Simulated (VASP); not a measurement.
# YB6 (Pm-3m) in VASP: relaxation of the atoms with PBEsol

Aim: the relaxation of the atoms of YB6 with PBEsol.

All numbers are computed with VASP 6.6.1; they aren't measurements. Logs are shortened: lines on timing, memory, paths and dates and some standing lists are left out, and cuts for length are marked.

### Step 1. The cell of the first run

It takes space group Pm-3m (No. 221, cubic). Conventional cell: a = 3.905 Å, b = 3.905 Å, c = 3.905 Å, α = 90.00°, β = 90.00°, γ = 90.00°. Within 4.0 Å of Y (site symmetry m-3m) lie 24 B at 2.87 Å and 6 Y at 3.91 Å. Within 2.1 Å of B (site symmetry 4mm) lie 5 B at 1.54 to 1.67 Å.

### Step 2. Relaxation of the atoms, PBEsol (8.51 Å³/atom)

Contents of INCAR:

```
  ALGO = Normal
  EDIFF = 1E-6
  EDIFFG = -0.01
  ENCUT = 520
  GGA = PS
  IBRION = 2
  ISIF = 2
  ISMEAR = 0
  LASPH = T
  LCHARG = F
  LREAL = F
  LWAVE = F
  NELM = 100
  NSW = 50
  PREC = Accurate
  SIGMA = 0.1
```

Contents of KPOINTS:

```
k-points
0
Gamma
  10 10 10
```

Contents of POSCAR:

```
YB6
1.0
    3.9054323609      0.0000000000      0.0000000000
    0.0000000000      3.9054323609      0.0000000000
    0.0000000000      0.0000000000      3.9054323609
Y B
1 6
Direct
    0.0000000000      0.0000000000      0.0000000000
    0.1977694404      0.5000000000      0.5000000000
    0.5000000000      0.1977694404      0.5000000000
    0.8022305596      0.5000000000      0.5000000000
    0.5000000000      0.8022305596      0.5000000000
    0.5000000000      0.5000000000      0.1977694404
    0.5000000000      0.5000000000      0.8022305596
```

Potentials or basis: VASP PAW PBE potentials, release 64 (Y_sv, B).

Launch:

```
$ cat potpaw_PBE.64/Y_sv/POTCAR potpaw_PBE.64/B/POTCAR > POTCAR
$ mpirun -np 1 vasp_std > vasp.out
```

OUTCAR:

```text
EDIFF = 1E-6
   EDIFFG = -0.01
   ENCUT = 520
   GGA = PS
   IBRION = 2
   ISIF = 2
   ISMEAR = 0
   LASPH = T
   LREAL = F
   NELM = 100
   NSW = 50
   PREC = Accurate

 ion  position               nearest neighbor table
   1  0.000  0.000  0.000-   2 2.87   3 2.87   4 2.87   5 2.87   6 2.87   7 2.87   2 2.87   3 2.87
                             4 2.87   5 2.87   2 2.87   4 2.87   6 2.87   7 2.87   2 2.87   4 2.87
   2  0.198  0.500  0.500-   4 1.54   3 1.67   5 1.67   6 1.67   7 1.67   1 2.87   1 2.87   1 2.87
                             1 2.87
   3  0.500  0.198  0.500-   5 1.54   4 1.67   2 1.67   6 1.67   7 1.67   1 2.87   1 2.87   1 2.87
                             1 2.87
   4  0.802  0.500  0.500-   2 1.54   3 1.67   5 1.67   6 1.67   7 1.67   1 2.87   1 2.87   1 2.87
                             1 2.87
   5  0.500  0.802  0.500-   3 1.54   2 1.67   4 1.67   6 1.67   7 1.67   1 2.87   1 2.87   1 2.87
                             1 2.87
   6  0.500  0.500  0.198-   7 1.54   3 1.67   4 1.67   5 1.67   2 1.67   1 2.87   1 2.87   1 2.87
                             1 2.87
   7  0.500  0.500  0.802-   6 1.54   3 1.67   4 1.67   5 1.67   2 1.67   1 2.87   1 2.87   1 2.87
                             1 2.87

  LATTYP: Found a simple cubic cell.
 ALAT       =     3.9054323609

  Lattice vectors:

 A1 = (   3.9054323609,   0.0000000000,   0.0000000000)
 A2 = (   0.0000000000,   3.9054323609,   0.0000000000)
 A3 = (   0.0000000000,   0.0000000000,   3.9054323609)

Analysis of symmetry for initial positions (statically):
=====================================================================
 Subroutine PRICEL returns:
 Original cell was already a primitive cell.

 Routine SETGRP: Setting up the symmetry group for a
 simple cubic supercell.

 Subroutine GETGRP returns: Found 48 space group operations
 (whereof 48 operations were pure point group operations)
 out of a pool of 48 trial point group operations.

The static configuration has the point symmetry O_h .

Analysis of symmetry for dynamics (positions and initial velocities):
=====================================================================
 Subroutine PRICEL returns:
 Original cell was already a primitive cell.

 Routine SETGRP: Setting up the symmetry group for a
 simple cubic supercell.

 Subroutine GETGRP returns: Found 48 space group operations
 (whereof 48 operations were pure point group operations)
 out of a pool of 48 trial point group operations.

The dynamic configuration has the point symmetry O_h .

 Subroutine INISYM returns: Found 48 space group operations
 (whereof 48 operations are pure point group operations),
 and found     1 'primitive' translations

----------------------------------------------------------------------------------------

                                     Primitive cell

  volume of cell :      59.5672

  direct lattice vectors                    reciprocal lattice vectors
     3.905432361  0.000000000  0.000000000     0.256053596  0.000000000  0.000000000
     0.000000000  3.905432361  0.000000000     0.000000000  0.256053596  0.000000000
     0.000000000  0.000000000  3.905432361     0.000000000  0.000000000  0.256053596

  length of vectors
     3.905432361  3.905432361  3.905432361     0.256053596  0.256053596  0.256053596

  position of ions in fractional coordinates (direct lattice)
     0.000000000  0.000000000  0.000000000
     0.197769440  0.500000000  0.500000000
     0.500000000  0.197769440  0.500000000
     0.802230560  0.500000000  0.500000000
     0.500000000  0.802230560  0.500000000
     0.500000000  0.500000000  0.197769440
     0.500000000  0.500000000  0.802230560

  ion indices of the primitive-cell ions
   primitive index   ion index
                 1           1
                 2           2
                 3           3
                 4           4
                 5           5
                 6           6
                 7           7

----------------------------------------------------------------------------------------

 KPOINTS: k-points

Automatic generation of k-mesh.
 Grid dimensions read from file:
 generate k-points for:   10   10   10

 Generating k-lattice:

  Cartesian coordinates                     Fractional coordinates (reciprocal lattice)
     0.025605360  0.000000000  0.000000000     0.100000000  0.000000000  0.000000000
     0.000000000  0.025605360  0.000000000     0.000000000  0.100000000  0.000000000
     0.000000000  0.000000000  0.025605360     0.000000000  0.000000000  0.100000000

  Length of vectors
     0.025605360  0.025605360  0.025605360

  Shift w.r.t. Gamma in fractional coordinates (k-lattice)
     0.000000000  0.000000000  0.000000000

 Subroutine IBZKPT returns following result:
 ===========================================

 Found     56 irreducible k-points:

 Following reciprocal coordinates:
            Coordinates               Weight
  0.000000  0.000000  0.000000      1.000000
  0.100000  0.000000  0.000000      6.000000
  0.200000  0.000000  0.000000      6.000000
  0.300000  0.000000  0.000000      6.000000
  0.400000  0.000000  0.000000      6.000000
  0.500000  0.000000  0.000000      3.000000
[... 16 lines left out ...]
  0.200000  0.100000  0.100000     24.000000
  0.300000  0.100000  0.100000     24.000000
 [... further k-points ...]
   k-points           NKPTS =     56   k-points in BZ     NKDIM =     56   number of bands    NBANDS=     18
   number of dos      NEDOS =    301   number of ions     NIONS =      7
   total plane-waves  NPLWV =  27000
   dimension x,y,z NGX =    30 NGY =   30 NGZ =   30
   dimension x,y,z NGXF=    60 NGYF=   60 NGZF=   60
   ions per type =               1   6
   NGX,Y,Z   is equivalent  to a cutoff of  12.77, 12.77, 12.77 a.u.
   NGXF,Y,Z  is equivalent  to a cutoff of  25.54, 25.54, 25.54 a.u.
 SYSTEM =  unknown system
   PREC   = accura    normal or accurate (medium, high low for compatibility)
   ISTART =      0    job   : 0-new  1-cont  2-samecut
   ICHARG =      2    charge: 1-file 2-atom 10-const
   ISPIN  =      1    spin polarized calculation?
   LNONCOLLINEAR =      F non collinear calculations
   LSORBIT =      F    spin-orbit coupling
   LASPH  =      T    aspherical Exc in radial PAW
   ENCUT  =  520.0 eV  38.22 Ry    6.18 a.u.   7.26  7.26  7.26*2*pi/ulx,y,z
   NELM   =    100;   NELMIN=  2; NELMDL= -5     # of ELM steps
   EDIFF  = 0.1E-05   stopping-criterion for ELM
   LREAL  =      F    real-space projection
   EDIFFG = -.1E-01   stopping-criterion for IOM
   NSW    =     50    number of steps for IOM
   IBRION =      2    ionic relax: 0-MD 1-quasi-New 2-CG
   NFREE  =      1    steps in history (QN), initial steepest desc. (CG)
   ISIF   =      2    stress and relaxation
   ISYM   =      2    0-nonsym 1-usesym 2-fastsym
   POTIM  = 0.5000    time-step for ionic-motion
   TEBEG  =    0.0;   TEEND  =   0.0 temperature during run
   PSTRESS=    0.0 pullay stress
   NELECT =      29.0000    total number of electrons
   NUPDOWN=      -1.0000    fix difference up-down
   EMIN   =  10.00;   EMAX   =-10.00  energy-range for DOS
   EFERMI =   0.00;   METHOD = LEGACY
   ISMEAR =     0;   SIGMA  =   0.10  broadening in eV -4-tet -1-fermi 0-gaus
   EFERMI_NEDOS =   21; number of points for ismear=-14 and -15
   IALGO  =     38    algorithm
   IMIX   =      4    mixing-type and parameters
     AMIX     =   0.40;   BMIX     =  1.00
     AMIX_MAG =   1.60;   BMIX_MAG =  1.00
  volume/ion in A,a.u.               =       8.51        57.43
  Fermi-wavevector in a.u.,A,eV,Ry     =   1.287869  2.433720 22.566714  1.658607
  Thomas-Fermi vector in A             =   2.419857
   LORBIT       =      0    0 simple, 1 ext, 2 COOP (PROOUT), +10 PAW based schemes
   GGA     = PS    functional components
   LHFCALC =     F    Hartree Fock is set to
   AEXX    =    0.0000 exact exchange contribution
   IVDW    =     0    specifies the selected vdW correction
   LEPSILON=     F    determine dielectric tensor
   LRPA    =     F    only Hartree local field effects (RPA)
 conjugate gradient relaxation of ions
 non-spin polarized calculation
 Gauss-broadening in eV      SIGMA  =   0.10
  energy-cutoff  :      520.00
  volume of cell :       59.57
 maximum number of plane-waves:      1628
 NGX is ok and might be reduce to    30
   NGX = 15   NGY = 15   NGZ = 15

--------------------------------------- Ionic step        1  -------------------------------------------

 number of electron      28.9999999 magnetization

 Free energy of the ion-electron system (eV)
  ---------------------------------------------------
  ext. energy  EPLUGINS =         0.00000000
  ---------------------------------------------------
  free energy    TOTEN  =       -51.18450001 eV

  energy without entropy =      -51.18013598  energy(sigma->0) =      -51.18231799

------------------------ aborting loop because EDIFF is reached ----------------------------------------

  FORCE on cell =-STRESS in cart. coord.  units (eV):
  Direction    XX          YY          ZZ          XY          YZ          ZX
  --------------------------------------------------------------------------------------
  -------------------------------------------------------------------------------------
  Total       10.7377168     10.7377168     10.7377168      0.0000000      0.0000000      0.0000000
  in kB      288.8119553    288.8119553    288.8119553      0.0000000      0.0000000      0.0000000
  external PRESSURE =     288.8119553 kB  Pullay stress =       0.0000000 kB
[... 67 lines left out ...]
  energy  without entropy=      -51.1658263069  energy(sigma->0) =      -51.16798837

--------------------------------------- Ionic step        3  -------------------------------------------

 number of electron      28.9999999 magnetization

 Free energy of the ion-electron system (eV)
  ---------------------------------------------------
  ext. energy  EPLUGINS =         0.00000000
  ---------------------------------------------------
  free energy    TOTEN  =       -51.18542807 eV

  energy without entropy =      -51.18106858  energy(sigma->0) =      -51.18324833

 E-fermi :   7.5160     XC(G=0): -11.9013

 val. band max:        7.4144424836   @ k =   0.1000   0.0000   0.0000
 cond. band min:       7.5195984980   @ k =   0.4000   0.3000   0.1000
 fundamental gap:      0.1051560144
 Fermi energy:         7.5159547668

 k-point     1 :       0.0000    0.0000    0.0000
  band No.  band energies     occupation
      1     -36.0860      2.00000
      2     -16.0934      2.00000
      3     -16.0934      2.00000
      4     -16.0934      2.00000
      5      -9.4816      2.00000
      6      -1.8157      2.00000
[... 10 lines left out ...]
     17       8.5959      0.00000
     18       8.7817      0.00000
[... 466 lines left out ...]
      2     -16.2298      2.00000
      3     -16.0954      2.00000
      4     -16.0915      2.00000
      5      -9.0577      2.00000
      6      -3.6130      2.00000
[... 10 lines left out ...]
     17       9.5542      0.00000
     18       9.7829      0.00000

 [... further k-points ...]

------------------------ aborting loop because EDIFF is reached ----------------------------------------

  FORCE on cell =-STRESS in cart. coord.  units (eV):
  Direction    XX          YY          ZZ          XY          YZ          ZX
  --------------------------------------------------------------------------------------
  -------------------------------------------------------------------------------------
  Total       10.6904087     10.6904087     10.6904087     -0.0000000      0.0000000     -0.0000000
  in kB      287.5395111    287.5395111    287.5395111     -0.0000000      0.0000000     -0.0000000
  external PRESSURE =     287.5395111 kB  Pullay stress =       0.0000000 kB
[... 22 lines left out ...]
  FREE ENERGIE OF THE ION-ELECTRON SYSTEM (eV)
  ---------------------------------------------------
  free  energy   TOTEN  =       -51.1854280739 eV

  energy  without entropy=      -51.1810685786  energy(sigma->0) =      -51.18324833

 reached required accuracy - stopping structural energy minimisation
```

It took 3.5 min on 1 thread of Intel Xeon 8259CL, shared host; peak memory 0.22 GiB.

Results:

- Free energy: -51.1854 eV
- Energy gained by relaxing: 0.1 meV/atom
- Ionic steps: 3
- Pressure after relaxing: 28.8 GPa
- Band gap on the k mesh: zero (an odd number of electrons rules out a gap without spin polarisation)

The path:
```tsv
step	energy change (eV)	largest force (eV/Å)	pressure (GPa)
1	0.0000	0.1805	28.88
2	0.0143	0.7308	28.39
3	-0.0009	0.0005	28.75
```

Final structure:
```
Y B
1.0
     3.90543    0.00000    0.00000
     0.00000    3.90543    0.00000
     0.00000    0.00000    3.90543
Y B
1 6
Direct
  0.00000 0.00000 0.00000
  0.19733 0.50000 0.50000
  0.50000 0.19733 0.50000
  0.80267 0.50000 0.50000
  0.50000 0.80267 0.50000
  0.50000 0.50000 0.19733
  0.50000 0.50000 0.80267
```

Caveat: the PAW data sets were made with another functional, which shifts forces and pressure a little; an odd number of electrons without spin polarisation forces a metal; a magnetic or distorted state may lie lower.

The gap in the log of VASP goes by the Fermi energy; the results here count the filled bands.